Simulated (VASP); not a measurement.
# LaB2Rh3: cell size against the level of theory, part 3 of 3

Aim: relax LaB2Rh3 at several levels and hold each cell against experiment. The start is a cell from a database of measured crystal structures.

VASP 6.6.1, plane waves and PAW; the level of theory is named at each step.

Still holding for the runs below: The k-mesh is coarse for a metal.

So far. Step 3 (Relaxation with LDA): It ends at 13.12 Å³/atom, -3.7 % from the start, with 0.07 GPa left. The conventional cell has a = 5.392 and c = 3.127 Å. Step 4 (Relaxation with PBE): It ends at 13.82 Å³/atom, +1.4 % from the start, with -0.04 GPa left. The conventional cell has a = 5.481 and c = 3.186 Å.

### Step 5. Relaxation with r2SCAN (continued)

Level of this step: r2SCAN; plane waves and PAW (La, B, Rh_pv) (VASP).

Step by step:

```
step  energy less that of the first step (eV)  largest force (eV/Å)  pressure (GPa)  volume (Å³)
   1                                   0.0000                0.0000            0.39        81.78
   2                                  -0.0042                0.0000           -0.49        82.17
   3                                  -0.0043                0.0000           -0.63        82.24
   4                                  -0.0042                0.0000            0.69        81.74
   5                                  -0.0051                0.0000            0.01        82.00
```

```
conventional cell, symmetrised  before  after  change
                         a (Å)   5.483  5.464  -0.3 %
                         b (Å)   5.483  5.464  -0.3 %
                         c (Å)   3.141  3.171  +1.0 %
              volume (Å³/atom)   13.63  13.67  +0.3 %
```

The relaxed structure:

```xyz
6
Lattice="5.4645 0.0000 0.0000 -2.7322 4.7324 0.0000 0.0000 0.0000 3.1711" Properties=species:S:1:pos:R:3 pbc="T T T"
La    0.0000    0.0000    0.0000
B     0.0000    3.1549    0.0000
B     2.7322    1.5775    0.0000
Rh    2.7322    0.0000    1.5855
Rh    1.3661    2.3662    1.5855
Rh   -1.3661    2.3662    1.5855
```

It ends at 13.67 Å³/atom, +0.3 % from the start, with 0.01 GPa left. The conventional cell has a = 5.464 and c = 3.171 Å.

### Step 6. Relaxation with PBEsol + D3(BJ)

This step: PBEsol with D3(BJ); plane waves and PAW (La, B, Rh_pv) (VASP 6.6.1).

A dispersion term adds the long-range attraction that semilocal functionals lack. D3 with Becke-Johnson damping keeps a finite attraction at short range.

INCAR reads:

```
SYSTEM = LaB2Rh3
PREC = Accurate
ENCUT = 520
EDIFF = 1E-06
NELM = 100
ISMEAR = -1
SIGMA = 0.05
LREAL = .FALSE.
ALGO = Normal
GGA = PS
IVDW = 12
NBANDS = 38
LASPH = .TRUE.
LORBIT = 11
LWAVE = .FALSE.
LCHARG = .FALSE.
KPAR = 2
IBRION = 2
NSW = 60
ISIF = 3
EDIFFG = -0.01
```

POSCAR reads:

```
LaB2Rh3
1.0
    5.4830000000      0.0000000000      0.0000000000
   -2.7415000000      4.7484172890      0.0000000000
    0.0000000000      0.0000000000      3.1410000000
La B Rh
1 2 3
Direct
    0.0000000000      0.0000000000      0.0000000000
    0.3333333333      0.6666666667      0.0000000000
    0.6666666667      0.3333333333      0.0000000000
    0.5000000000      0.0000000000      0.5000000000
    0.5000000000      0.5000000000      0.5000000000
    0.0000000000      0.5000000000      0.5000000000
```

KPOINTS reads:

```
Automatic mesh
0
Gamma
4 4 6
0 0 0
```

Potentials, in the order of the species: La, B and Rh_pv (PBE family, release 64).

The run is started by

```sh
> mpirun -np 2 vasp_std
```

Log:

```text
[banner, memory and clock lines left out]
running    2 mpi-ranks, on    1 nodes
[...]
[... a notice as in an earlier step ...]

 LDA part: xc-table for (Slater+PW92), standard interpolation
 POSCAR, INCAR and KPOINTS ok, starting setup
[...]
entering main loop
       N       E                     dE             d eps       ncg     rms          rms(c)
[... 14 cycles as in an earlier step ...]
   1 F= -.50881327E+02 E0= -.50866310E+02  d E =-.508813E+02
[... from here on, the cycles between the ionic steps are left out ...]
   2 F= -.50640563E+02 E0= -.50626029E+02  d E =0.240764E+00
   3 F= -.51005212E+02 E0= -.50990573E+02  d E =-.123885E+00
   4 F= -.51005280E+02 E0= -.50990643E+02  d E =-.123953E+00
   5 F= -.51005240E+02 E0= -.50990606E+02  d E =-.123914E+00
   6 F= -.51006408E+02 E0= -.50992135E+02  d E =-.116763E-02
   7 F= -.51006591E+02 E0= -.50992518E+02  d E =-.135043E-02
   8 F= -.51006608E+02 E0= -.50992498E+02  d E =-.136793E-02
   9 F= -.51006496E+02 E0= -.50992420E+02  d E =0.111996E-03
  10 F= -.51006666E+02 E0= -.50992567E+02  d E =-.571775E-04
[...]
reached required accuracy - stopping structural energy minimisation
```

Elapsed: 4.2 min, on 2 MPI ranks of AMD EPYC 7R32 (Zen 2), shared host; peak memory 0.43 GiB; 7.5 min of CPU time.

Parts of OUTCAR (step 6):

```text
 Edisp (eV)   -2.94262

 Edisp (eV)   -2.94769

  Total       0.00278     0.00278    -0.00561     0.00000    -0.00000     0.00000
  in kB       0.05701     0.05701    -0.11511     0.00000    -0.00000     0.00000
  external pressure =       -0.00 kB  Pullay stress =        0.00 kB

 POSITION                                       TOTAL-FORCE (eV/Angst)
 -----------------------------------------------------------------------------------
      0.00000      0.00000      0.00000        -0.000000      0.000000      0.000000
     -0.00000      3.10531     -0.00000        -0.000000      0.000000     -0.000000
      2.68928      1.55266      0.00000         0.000000     -0.000000      0.000000
      2.68928      0.00000      1.55765        -0.000000      0.000000      0.000000
      1.34464      2.32899      1.55765        -0.000000      0.000000      0.000000
     -1.34464      2.32899      1.55765        -0.000000      0.000000      0.000000
 -----------------------------------------------------------------------------------
    total drift:                                0.000000     -0.000000     -0.000000

  FREE ENERGIE OF THE ION-ELECTRON SYSTEM (eV)
  ---------------------------------------------------
  free  energy   TOTEN  =       -51.0066655479 eV

  energy  without entropy=      -50.9784690116  energy(sigma->0) =      -50.99256728

[... 2 parts as in an earlier step ...]

[... 2 further parts left out ...]
[key lines of the parts left out:]
E-fermi :  11.3325
```

Dispersion corrections of this kind ignore metallic screening and tend to overbind metals.

It ends at 13.01 Å³/atom, -4.6 % from the start, with 0.00 GPa left. The conventional cell has a = 5.379 and c = 3.115 Å. Against plain PBEsol, the dispersion term moves a by -0.8 % and c by -1.0 %.

### Step 7. The cells as a table

This step: relaxed cells at several levels; plane waves and PAW (VASP 6.6.1).

This step runs nothing: it gathers the runs above.

Lengths are those of the conventional cell; cost is the wall time of each run, as given at its step, times its ranks, without the set-up around it. Results by level, by row:

```
          level  volume (Å³/atom)  change from the start (%)  a (Å)  c (Å)  cost (core minutes)
         PBEsol             13.35                       -2.1   5.42  3.148                 5.33
            LDA             13.12                       -3.7  5.392  3.127                 3.63
            PBE             13.82                        1.4  5.481  3.186                 3.63
         r2SCAN             13.67                        0.3  5.464  3.171                 15.1
PBEsol + D3(BJ)             13.01                       -4.6  5.379  3.115                 8.44
```

### Step 8. Results

```json
{
  "volume, PBEsol": "13.35 Å³/atom",
  "volume, LDA": "13.12 Å³/atom",
  "volume, PBE": "13.82 Å³/atom",
  "volume, r2SCAN": "13.67 Å³/atom",
  "volume, PBEsol + D3(BJ)": "13.01 Å³/atom"
}
```

In words: For LaB2Rh3 the levels give volumes between 13.01 Å³/atom (PBEsol + D3(BJ)) and 13.82 Å³/atom (PBE), a spread of 6.2 %, while the cost of the finished runs spans a factor of 4.2. Against the volume of the start, a cell from experiment, r2SCAN comes nearest (+0.3 %) and PBEsol + D3(BJ) lies farthest (-4.6 %); thermal expansion is in that cell alone. Within 2 % of it: PBE and r2SCAN. The costs hold the number of ionic steps as well as the price of the functional. Against the listed lengths the levels give a from -1.9 % to under 0.05 % and c from -0.8 % to +1.4 %. Adding D3(BJ) to PBEsol changes the volume by -2.6 % (a by -0.8 % and c by -1.0 %). Pairwise corrections of the D and TS kind ignore the screening in a metal, so they may overbind here. Within 0.02 Å all end in space group P6/mmm; the runs can't lower the symmetry of the start. The k-sampling is coarse for a metal, so the Fermi level, pressures and the shape of the cell carry errors. Each is a single relaxation on the plane waves of the start cell, so larger changes of volume carry a basis-set error that was not tested here. Zero-point and thermal expansion are not included.

[Lines on the potential files, build, host, timing and source positions are cut from VASP's logs without a mark.]

[Logs are printed without paths, hosts, clocks, repeated set-up lines and the standing remarks that a program may print on its own settings, such as how far it seeks lower states.]

[Hosts, paths, dates, database ids (printed as entryN), source tags and the programs' standing remarks are cut or masked in the printed files.]

[A measured line is paired with the nearest computed mode of its activity, which favours agreement.]

[In band tables of VASP the shares of atoms and orbitals are scaled to a sum of 1 inside the atoms' spheres.]
